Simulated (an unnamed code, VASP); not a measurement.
**Cross-check of Li30In32O63 (amorphous 52In2O3-48Li2O (mol %)) between VASP and the unnamed code**

Aim: how closely do two programs agree when they are given the same cell, functional and k mesh? Of the first pair: The structure shown is the start of the unnamed-code relaxation below; VASP solves that cell, so the two are compared at the walk's first step.

Main program and level: unnamed code; plane waves, with VASP 6.6.1 beside it; PBE.

## 1. Set-up

The cell holds 125 atoms: 32 In, 30 Li and 63 O. Cell: a = 11.348 Å, b = 11.348 Å, c = 11.348 Å, α = 90.0°, β = 90.0°, γ = 90.0°. As first built, before any earlier steps moved the atoms or strained the cell (in the runner's words): 125 atoms (32 Sc, 30 Li, 63 O) placed at random at 3.4 g/cm^3, melted at 5000 K for 10 ps at fixed volume with the Morse and Coulomb pair potential with partial charges (Pedone, Malavasi, Menziani, Cormack and Segre, J. Phys. Chem. B 110, 11780 (2006)). Quenched from 5000 K to 300 K at 300 K/ps and fixed volume, held 10 ps at zero pressure, then minimised at fixed cell. Then Sc was replaced by In and the cell scaled by 1.023 (the potential has no terms for the new elements, so the cell is a start for a DFT relaxation).

## 2. The unnamed code: relaxation, PBE

The unnamed code runs on its default PAW (the set named soft_2) files.

The two programs are compared at the cell with which this relaxation starts, whose forces are those of its first step.

Contents of input.yaml:

```yaml
crystal:
  lattice:
    - [11.34759, 0.0, 0.0]
    - [0.0, 11.34759, 0.0]
    - [0.0, 0.0, 11.34759]
  atoms:
    - { symbol: In, position: [0.24004, 0.34809, 0.27315] }
    - { symbol: In, position: [0.12321, 0.89958, 0.80673] }
    - { symbol: In, position: [0.21942, 0.53662, 0.49138] }
    - { symbol: In, position: [0.8843, 0.92398, 0.01662] }
    - { symbol: In, position: [0.28783, 0.18037, 0.81255] }
    - { symbol: In, position: [0.1526, 0.72225, 0.00036] }
    - { symbol: In, position: [0.91284, 0.5205, 0.62024] }
    - { symbol: In, position: [0.61806, 0.94046, 0.56082] }
    - { symbol: In, position: [0.87087, 0.01439, 0.37874] }
    - { symbol: In, position: [0.10146, 0.04215, 0.14336] }
    - { symbol: In, position: [0.60081, 0.42966, 0.0143] }
    - { symbol: In, position: [0.94043, 0.26822, 0.16297] }
    - { symbol: In, position: [0.01475, 0.17206, 0.89503] }
    - { symbol: In, position: [0.04473, 0.78943, 0.47856] }
    - { symbol: In, position: [0.41443, 0.71364, 0.97433] }
    - { symbol: In, position: [0.66842, 0.20045, 0.29915] }
    - { symbol: In, position: [0.73133, 0.47763, 0.31397] }
    - { symbol: In, position: [0.80298, 0.25603, 0.58792] }
    - { symbol: In, position: [0.49063, 0.01417, 0.31037] }
    - { symbol: In, position: [0.71531, 0.79335, 0.32255] }
    - { symbol: In, position: [0.82352, 0.03971, 0.73024] }
    - { symbol: In, position: [0.05195, 0.55596, 0.22052] }
    - { symbol: In, position: [0.89672, 0.63582, 0.88658] }
    - { symbol: In, position: [0.57325, 0.15418, 0.80493] }
    - { symbol: In, position: [0.82473, 0.37203, 0.85661] }
    - { symbol: In, position: [0.34828, 0.88779, 0.6058] }
    - { symbol: In, position: [0.48108, 0.63654, 0.48673] }
    - { symbol: In, position: [0.3311, 0.44834, 0.00738] }
    - { symbol: In, position: [0.09326, 0.07095, 0.60289] }
    - { symbol: In, position: [0.39333, 0.56445, 0.75132] }
[... 89 atom lines left out ...]
    - { symbol: O, position: [0.69652, 0.02551, 0.88189] }
    - { symbol: O, position: [0.80659, 0.89467, 0.18601] }
    - { symbol: O, position: [0.04091, 0.98774, 0.30892] }
    - { symbol: O, position: [0.90361, 0.43909, 0.23212] }
    - { symbol: O, position: [0.85482, 0.18186, 0.299] }
    - { symbol: O, position: [0.68299, 0.01625, 0.39752] }
kpoints:
  mp_grid: { grid: [1, 1, 1] }
hamiltonian:
  xc: pbe
scf:
  occupations: { method: gaussian, width: 0.05 }
output:
  forces: true
relax:
  f_tol: 0.05
  max_steps: 200
  cell: {}
```

Launch:

```console
$ dft run input.yaml --threads 4 --pin off --max-ram 8192MiB --backend cpu --events-out ev --progress --plain --runs-dir out
```

Numbers of over 12 decimals in the logs are rounded to 6 here.

What it wrote:

```text
Engine: dft, aarch64-unknown-linux-gnu
Pseudopotentials: kind: paw
Pseudopotential: In, paw, valence charge 13, recommended cutoff 420 eV (normal), In.paw
Pseudopotential: Li, paw, valence charge 3, recommended cutoff 420 eV (normal), Li.paw
Pseudopotential: O, paw, valence charge 6, recommended cutoff 420 eV (normal), O.paw
Functional definition: PBE
  parameter kappa = 0.804
  parameter beta = 0.066725
  exchange = pbe_x(kappa = kappa, mu = beta*pi^2/3)
  correlation = pbe_c(beta = beta)
Crystal: 125 atoms, lattice volume = 1461.204 Å³
Basis set: ecut = 420 eV, 28425 PW (Γ), exchange–correlation on 160×160×160 points (8 copies of the dense FFT grid, shifted against one another)
Bands: 567, of which v1, the nominal top of the filled ones, is band 442 counted from 1 (441 counted from 0)
Symmetry: 1 space group operations
Space group: P1 (ITA 1), of the structure as read, at distance tolerance 1.1e-4 Å
k-points: 1
Non-local potential: In, projectors of the file, l = 0: 2, l = 1: 2, l = 2: 2, l = 3: 2
Non-local potential: Li, projectors of the file, l = 0: 3, l = 1: 2, l = 2: 1
Non-local potential: O, projectors of the file, l = 0: 2, l = 1: 2, l = 2: 1
PAW form: soft (Blöchl's): semilocal exchange-correlation on the pseudo side does not see the compensation charge
PAW one-centre angular grid: In, 590 points (default); XC on 64 Gauss nodes
PAW one-centre angular grid: Li, 110 points (default); XC on 64 Gauss nodes
PAW one-centre angular grid: O, 110 points (default); XC on 64 Gauss nodes
Initial density: superposition of atomic densities (neutral atoms: chi_scale 0, normalization atom), corrected by the library's trained network
Initial wavefunctions: pseudopotential atomic-orbital guess
Functional: x = pbe(κ = 0.804, μ = 0.219515), c = pbe(β = 0.066725)
SCF iter   1: F=—  HF=-221058.051733 eV  |F-HF|=—  |Δ(HF+E_count)|=         —  Δρ=2.09e-3  dr2=8.21e-2  ethr=1.77e-3  ⟨swp⟩=6.0  Hψ=2427  notcnv=0  defer=44
preconditioner: auto → Resta (q_TF=auto, 2.509 Å⁻¹)  ε∞=4.1  [insulator: Δε(μ)=1.203 eV  Ē_g=15.944 eV  σ=0.050 eV  W_gap=1.00  n_scr=388 (ndim 8)  ℏωp=27.9 eV  f_vac=0.030  D(μ)=0.00/eV (n_scr^D=0)  ε∞_Penn≈4.1]
SCF iter   2: F=—  HF=-221058.039182 eV  |F-HF|=—  |Δ(HF+E_count)|=   1.26e-2  Δρ=1.16e-3  dr2=1.68e-2  ethr=9.29e-6  ⟨swp⟩=2.0  Hψ=731  notcnv=0  defer=97
SCF iter   3: F=—  HF=-221058.039684 eV  |F-HF|=—  |Δ(HF+E_count)|=   5.02e-4  Δρ=5.10e-4  dr2=5.43e-3  ethr=1.90e-6  ⟨swp⟩=2.0  Hψ=823  notcnv=0  defer=97
SCF iter   4: F=—  HF=-221058.039854 eV  |F-HF|=—  |Δ(HF+E_count)|=   1.70e-4  Δρ=1.64e-4  dr2=4.46e-4  ethr=6.15e-7  ⟨swp⟩=2.0  Hψ=638  notcnv=0  defer=97
SCF iter   5: F=—  HF=-221058.039888 eV  |F-HF|=—  |Δ(HF+E_count)|=   3.40e-5  Δρ=1.14e-4  dr2=1.83e-4  ethr=5.05e-8  ⟨swp⟩=2.0  Hψ=848  notcnv=0  defer=97
SCF iter   6: F=—  HF=-221058.039880 eV  |F-HF|=—  |Δ(HF+E_count)|=   7.89e-6  Δρ=2.73e-5  dr2=1.10e-5  ethr=2.06e-8  ⟨swp⟩=2.0  Hψ=834  notcnv=0  defer=97
SCF iter   7: F=—  HF=-221058.037412 eV  |F-HF|=—  |Δ(HF+E_count)|=   2.47e-3  Δρ=1.76e-5  dr2=3.96e-6  ethr=1.24e-9  ⟨swp⟩=2.0  Hψ=891  notcnv=0  defer=97
SCF iter   8: F=—  HF=-221058.037412 eV  |F-HF|=—  |Δ(HF+E_count)|=   1.34e-7  Δρ=5.55e-6  dr2=4.19e-7  ethr=4.48e-10  ⟨swp⟩=2.0  Hψ=859  notcnv=0  defer=97
SCF iter   9: F=—  HF=-221058.037413 eV  |F-HF|=—  |Δ(HF+E_count)|=   3.33e-7  Δρ=3.09e-6  dr2=1.26e-7  ethr=1.13e-11  ⟨swp⟩=4.0  Hψ=1622  notcnv=0
SCF iter  10: F=-221058.037413 eV  HF=-221058.037413 eV  |F-HF|=1.05e-9  |Δ(HF+E_count)|=   7.13e-9  Δρ=1.18e-6  dr2=2.05e-8  ethr=1.13e-11  ⟨swp⟩=3.0  Hψ=1413  notcnv=0
SCF 1 converged in 10 iterations: F = -221058.037413 eV  dr2 = 2.05e-8
  greatest PAW one-centre occupation: 1.000 electrons in one spin orbital (limit 2), on the Li atom at site 51 (counted from 0), in its partial waves of l = 0
relax step   1: F+E_penalty+E_count = -221058.03741277 eV  Δ(F+E_penalty+E_count) = +0.000e0 eV  max|allowed force component| = 1.644e0 eV/Å  Δτ_max = 0.0000 Å  P = +3.362 GPa  Ω = 1461.204 Å³  (10 SCF iters, dr2 threshold 1.00e-7 eV, accepted)
Crystal: 125 atoms, lattice volume = 1488.560 Å³
Basis set: ecut = 420 eV, 29075 PW (Γ), exchange–correlation on 160×160×160 points (8 copies of the dense FFT grid, shifted against one another)
Initial density: handed on by an earlier stage of this run
Initial wavefunctions: those handed on with the density
iter 1 solved again at ethr=2.22e-4 eV; its pass at ethr=3.10e-3 eV (dr2=1.97e0 eV) is discarded
SCF iter   1: F=—  HF=-221061.775791 eV  |F-HF|=—  |Δ(HF+E_count)|=         —  Δρ=1.51e-2  dr2=1.95e0  ethr=2.22e-4  ⟨swp⟩=5.0  Hψ=2584  notcnv=0
preconditioner: auto → Resta (q_TF=auto, 2.501 Å⁻¹)  ε∞=4.1  [insulator: Δε(μ)=1.087 eV  Ē_g=15.782 eV  σ=0.050 eV  W_gap=1.00  n_scr=400 (ndim 8)  ℏωp=27.6 eV  f_vac=0.033  D(μ)=0.00/eV (n_scr^D=0)  ε∞_Penn≈4.1]
[...]
- { symbol: In, position: [0.481290, 0.010059, 0.318834] }
    - { symbol: In, position: [0.704728, 0.795987, 0.326620] }
    - { symbol: In, position: [0.831272, 0.037300, 0.725887] }
    - { symbol: In, position: [0.053578, 0.563564, 0.226066] }
    - { symbol: In, position: [0.904629, 0.639944, 0.884994] }
    - { symbol: In, position: [0.579914, 0.152483, 0.800476] }
    - { symbol: In, position: [0.833898, 0.367651, 0.851741] }
    - { symbol: In, position: [0.346421, 0.872946, 0.601563] }
    - { symbol: In, position: [0.484364, 0.626876, 0.478066] }
    - { symbol: In, position: [0.329650, 0.451309, -0.00176297] }
    - { symbol: In, position: [0.099251, 0.066632, 0.606038] }
    - { symbol: In, position: [0.402857, 0.570859, 0.746401] }
    - { symbol: In, position: [0.259127, 0.794609, 0.301853] }
    - { symbol: In, position: [0.637901, 0.843132, 0.838934] }
    - { symbol: Li, position: [0.501778, 0.370889, 0.429525] }
    - { symbol: Li, position: [0.302862, 1.012538, -0.00861197] }
    - { symbol: Li, position: [0.835353, 0.538616, 0.104291] }
    - { symbol: Li, position: [0.492212, 0.420302, 0.210681] }
    - { symbol: Li, position: [0.772567, 0.153267, -0.032369] }
    - { symbol: Li, position: [0.133759, 0.606261, 0.744497] }
    - { symbol: Li, position: [0.063154, 0.456133, 0.973055] }
    - { symbol: Li, position: [0.558805, 0.378828, 0.725130] }
    - { symbol: Li, position: [0.132305, 0.382998, 0.767436] }
    - { symbol: Li, position: [0.060884, 0.166321, 0.359361] }
    - { symbol: Li, position: [0.758749, 0.695903, 0.560523] }
    - { symbol: Li, position: [0.125134, 0.300288, 0.546145] }
    - { symbol: Li, position: [0.746619, 0.745700, 0.091146] }
    - { symbol: Li, position: [0.558078, 0.628797, 0.217474] }
    - { symbol: Li, position: [0.388151, 0.952155, 0.826995] }
    - { symbol: Li, position: [0.333403, 0.592530, 0.202953] }
    - { symbol: Li, position: [0.332741, 0.209414, 0.447593] }
    - { symbol: Li, position: [0.897161, 0.800843, 0.707502] }
    - { symbol: Li, position: [0.516575, 0.147862, 0.548940] }
    - { symbol: Li, position: [0.556338, 0.025510, -0.0018025] }
    - { symbol: Li, position: [0.954843, 0.415457, 0.400549] }
    - { symbol: Li, position: [0.370841, 0.375719, 0.606401] }
    - { symbol: Li, position: [0.632809, 0.929096, 0.149887] }
    - { symbol: Li, position: [0.681581, 0.583519, 0.787170] }
    - { symbol: Li, position: [0.412762, 0.870008, 0.136706] }
    - { symbol: Li, position: [0.673335, 0.462403, 0.556103] }
    - { symbol: Li, position: [0.967831, 0.839565, 0.239095] }
    - { symbol: Li, position: [0.460193, 0.193282, 0.092013] }
    - { symbol: Li, position: [0.216466, 0.253137, 0.063206] }
    - { symbol: Li, position: [0.201078, 0.012567, 0.386410] }
    - { symbol: O, position: [0.872591, 0.833964, 0.418102] }
    - { symbol: O, position: [0.254148, -0.005216, 0.709001] }
    - { symbol: O, position: [0.669908, 0.120626, 0.638074] }
    - { symbol: O, position: [0.540702, 0.515580, 0.342563] }
    - { symbol: O, position: [0.753714, 0.877721, 0.685322] }
    - { symbol: O, position: [0.129484, 0.201706, 0.735746] }
    - { symbol: O, position: [0.113088, 0.231759, 0.214603] }
    - { symbol: O, position: [0.823038, 0.649466, 0.714018] }
    - { symbol: O, position: [0.727646, 0.642743, 0.214231] }
    - { symbol: O, position: [0.368893, 0.319391, 0.137038] }
    - { symbol: O, position: [0.354969, 0.691277, 0.609727] }
    - { symbol: O, position: [0.486864, 0.187782, 0.381513] }
    - { symbol: O, position: [0.109718, 0.462947, 0.370002] }
    - { symbol: O, position: [0.799768, 0.556561, 0.479104] }
    - { symbol: O, position: [0.00600159, 0.609837, 0.048614] }
    - { symbol: O, position: [0.211065, 0.869196, 0.465353] }
    - { symbol: O, position: [0.965968, 0.355283, 0.550300] }
    - { symbol: O, position: [0.445537, 0.238492, 0.689740] }
    - { symbol: O, position: [0.668719, 0.274301, 0.919406] }
    - { symbol: O, position: [0.918616, 0.108033, 0.058839] }
    - { symbol: O, position: [0.688757, 0.331441, 0.438874] }
    - { symbol: O, position: [0.479308, 0.553424, 0.089227] }
    - { symbol: O, position: [0.323362, 0.636467, 0.369278] }
    - { symbol: O, position: [0.324157, 0.372466, 0.442908] }
[...]
- { symbol: O, position: [0.971888, 0.990045, 0.852463] }
    - { symbol: O, position: [0.179622, 0.109257, 0.997438] }
    - { symbol: O, position: [0.695131, 0.025315, 0.888448] }
    - { symbol: O, position: [0.794330, 0.885102, 0.177303] }
    - { symbol: O, position: [0.038984, 1.005495, 0.315649] }
    - { symbol: O, position: [0.899653, 0.443803, 0.233478] }
    - { symbol: O, position: [0.839270, 0.184729, 0.300906] }
    - { symbol: O, position: [0.677808, -0.012485, 0.396615] }
```

Elapsed: 14 min, on 4 threads of Arm Neoverse V1, shared host; peak memory 2.5 GiB.

## 3. VASP: single point, PBE, start cell, pair 1

The same cell, functional, mesh and smearing now go to VASP, with its own data sets.

Lines of VASP's logs that name or quote its potential files are left out.

Contents of INCAR:

```
SYSTEM = Li30In32O63
PREC = Accurate
ENCUT = 650
EDIFF = 1E-06
NELM = 120
ISMEAR = 0
SIGMA = 0.05
LREAL = Auto
ALGO = Normal
GGA = PE
NBANDS = 544
LORBIT = 11
LWAVE = .FALSE.
LCHARG = .FALSE.
ISIF = 2
LASPH = .TRUE.
GGA_COMPAT = .FALSE.
EFERMI = MIDGAP
NCORE = 4
```

Contents of POSCAR:

```
Li30In32O63
1.0
   11.3475900000      0.0000000000      0.0000000000
    0.0000000000     11.3475900000      0.0000000000
    0.0000000000      0.0000000000     11.3475900000
In Li O
32 30 63
Direct
    0.2400421587      0.3480915331      0.2731505104
    0.1232067778      0.8995830833      0.8067263622
    0.2194210401      0.5366161449      0.4913818705
    0.8843023056      0.9239759279      0.0166202691
    0.2878320419      0.1803731012      0.8125513876
    0.1525962782      0.7222502752      0.0003613102
    0.9128369989      0.5204981851      0.6202374249
    0.6180607512      0.9404640104      0.5608239283
    0.8708721411      0.0143907208      0.3787412129
    0.1014576663      0.0421499191      0.1433608370
    0.6008059861      0.4296595136      0.0143025964
    0.9404287606      0.2682243542      0.1629685246
    0.0147520310      0.1720629667      0.8950270498
    0.0447319651      0.7894275348      0.4785597647
    0.4144316106      0.7136405175      0.9743302322
    0.6684238680      0.2004478484      0.2991472198
    0.7313270924      0.4776256456      0.3139697504
    0.8029810735      0.2560279319      0.5879221932
    0.4906328128      0.0141704098      0.3103742733
    0.7153060694      0.7933490724      0.3225530707
    0.8235228802      0.0397088721      0.7302431618
    0.0519493566      0.5559594592      0.2205225955
    0.8967190390      0.6358178256      0.8865759161
    0.5732494741      0.1541825181      0.8049286236
    0.8247301850      0.3720261307      0.8566136069
    0.3482765944      0.8877920334      0.6058026418
    0.4810801236      0.6365404460      0.4867289001
    0.3311011413      0.4483418946      0.0073760155
    0.0932620935      0.0709489856      0.6028857229
    0.3933258075      0.5644458427      0.7513225275
[... 89 atom lines left out ...]
    0.6965179391      0.0255120250      0.8818876960
    0.8065941755      0.8946657396      0.1860130653
    0.0409073645      0.9877427718      0.3089202201
    0.9036103701      0.4390888286      0.2321197717
    0.8548158684      0.1818624043      0.2989974083
    0.6829908377      0.0162501465      0.3975205308
```

Contents of KPOINTS:

```
Automatic mesh
0
Gamma
1 1 1
0 0 0
```

The projector-augmented-wave data sets are In_d, Li_sv and O (PBE family, release 64).

Launch:

```console
$ mpirun -np 16 vasp_gam
```

What it wrote:

```text
[banner, memory and clock lines left out]
running   16 mpi-ranks, on    1 nodes
[...]
LDA part: xc-table for (Slater+PW92), standard interpolation
 POSCAR, INCAR and KPOINTS ok, starting setup
[...]
entering main loop
       N       E                     dE             d eps       ncg     rms          rms(c)
DAV:   1     0.219693950394E+05    0.21969E+05   -0.43084E+05  1088   0.285E+03
DAV:   2     0.556441855246E+04   -0.16405E+05   -0.15566E+05  1088   0.884E+02
DAV:   3     0.381941369630E+03   -0.51825E+04   -0.48059E+04  1104   0.374E+02
DAV:   4    -0.682225411668E+03   -0.10642E+04   -0.10305E+04  1536   0.165E+02
[...]
DAV:  21    -0.647605890733E+03    0.28857E-05   -0.30988E-06   896   0.932E-03    0.913E-03
DAV:  22    -0.647605887835E+03    0.28981E-05   -0.57918E-06  1080   0.210E-02    0.563E-03
DAV:  23    -0.647605888768E+03   -0.93260E-06   -0.34990E-06   800   0.492E-03
   1 F= -.64760589E+03 E0= -.64760589E+03  d E =-.207156E-58
```

From OUTCAR (step 3):

```text
  FREE ENERGIE OF THE ION-ELECTRON SYSTEM (eV)
  ---------------------------------------------------
  free  energy   TOTEN  =      -647.6058887680 eV

  energy  without entropy=     -647.6058887680  energy(sigma->0) =     -647.60588877
```

The run ends at a pressure of 3.41 GPa, with forces up to 1.7 eV/Å.

[end of part 1 of 2]

[Lines on the potential files, build, host, timing and source positions are cut from VASP's logs without a mark.]

[Logs are printed without paths, hosts, clocks, repeated set-up lines and the standing remarks that a program may print on its own settings, such as how far it seeks lower states.]

[Hosts, paths, dates, database ids (printed as entryN), source tags and the programs' standing remarks are cut or masked in the printed files.]

[VASP runs that did not converge can be left out without a line of their own.]
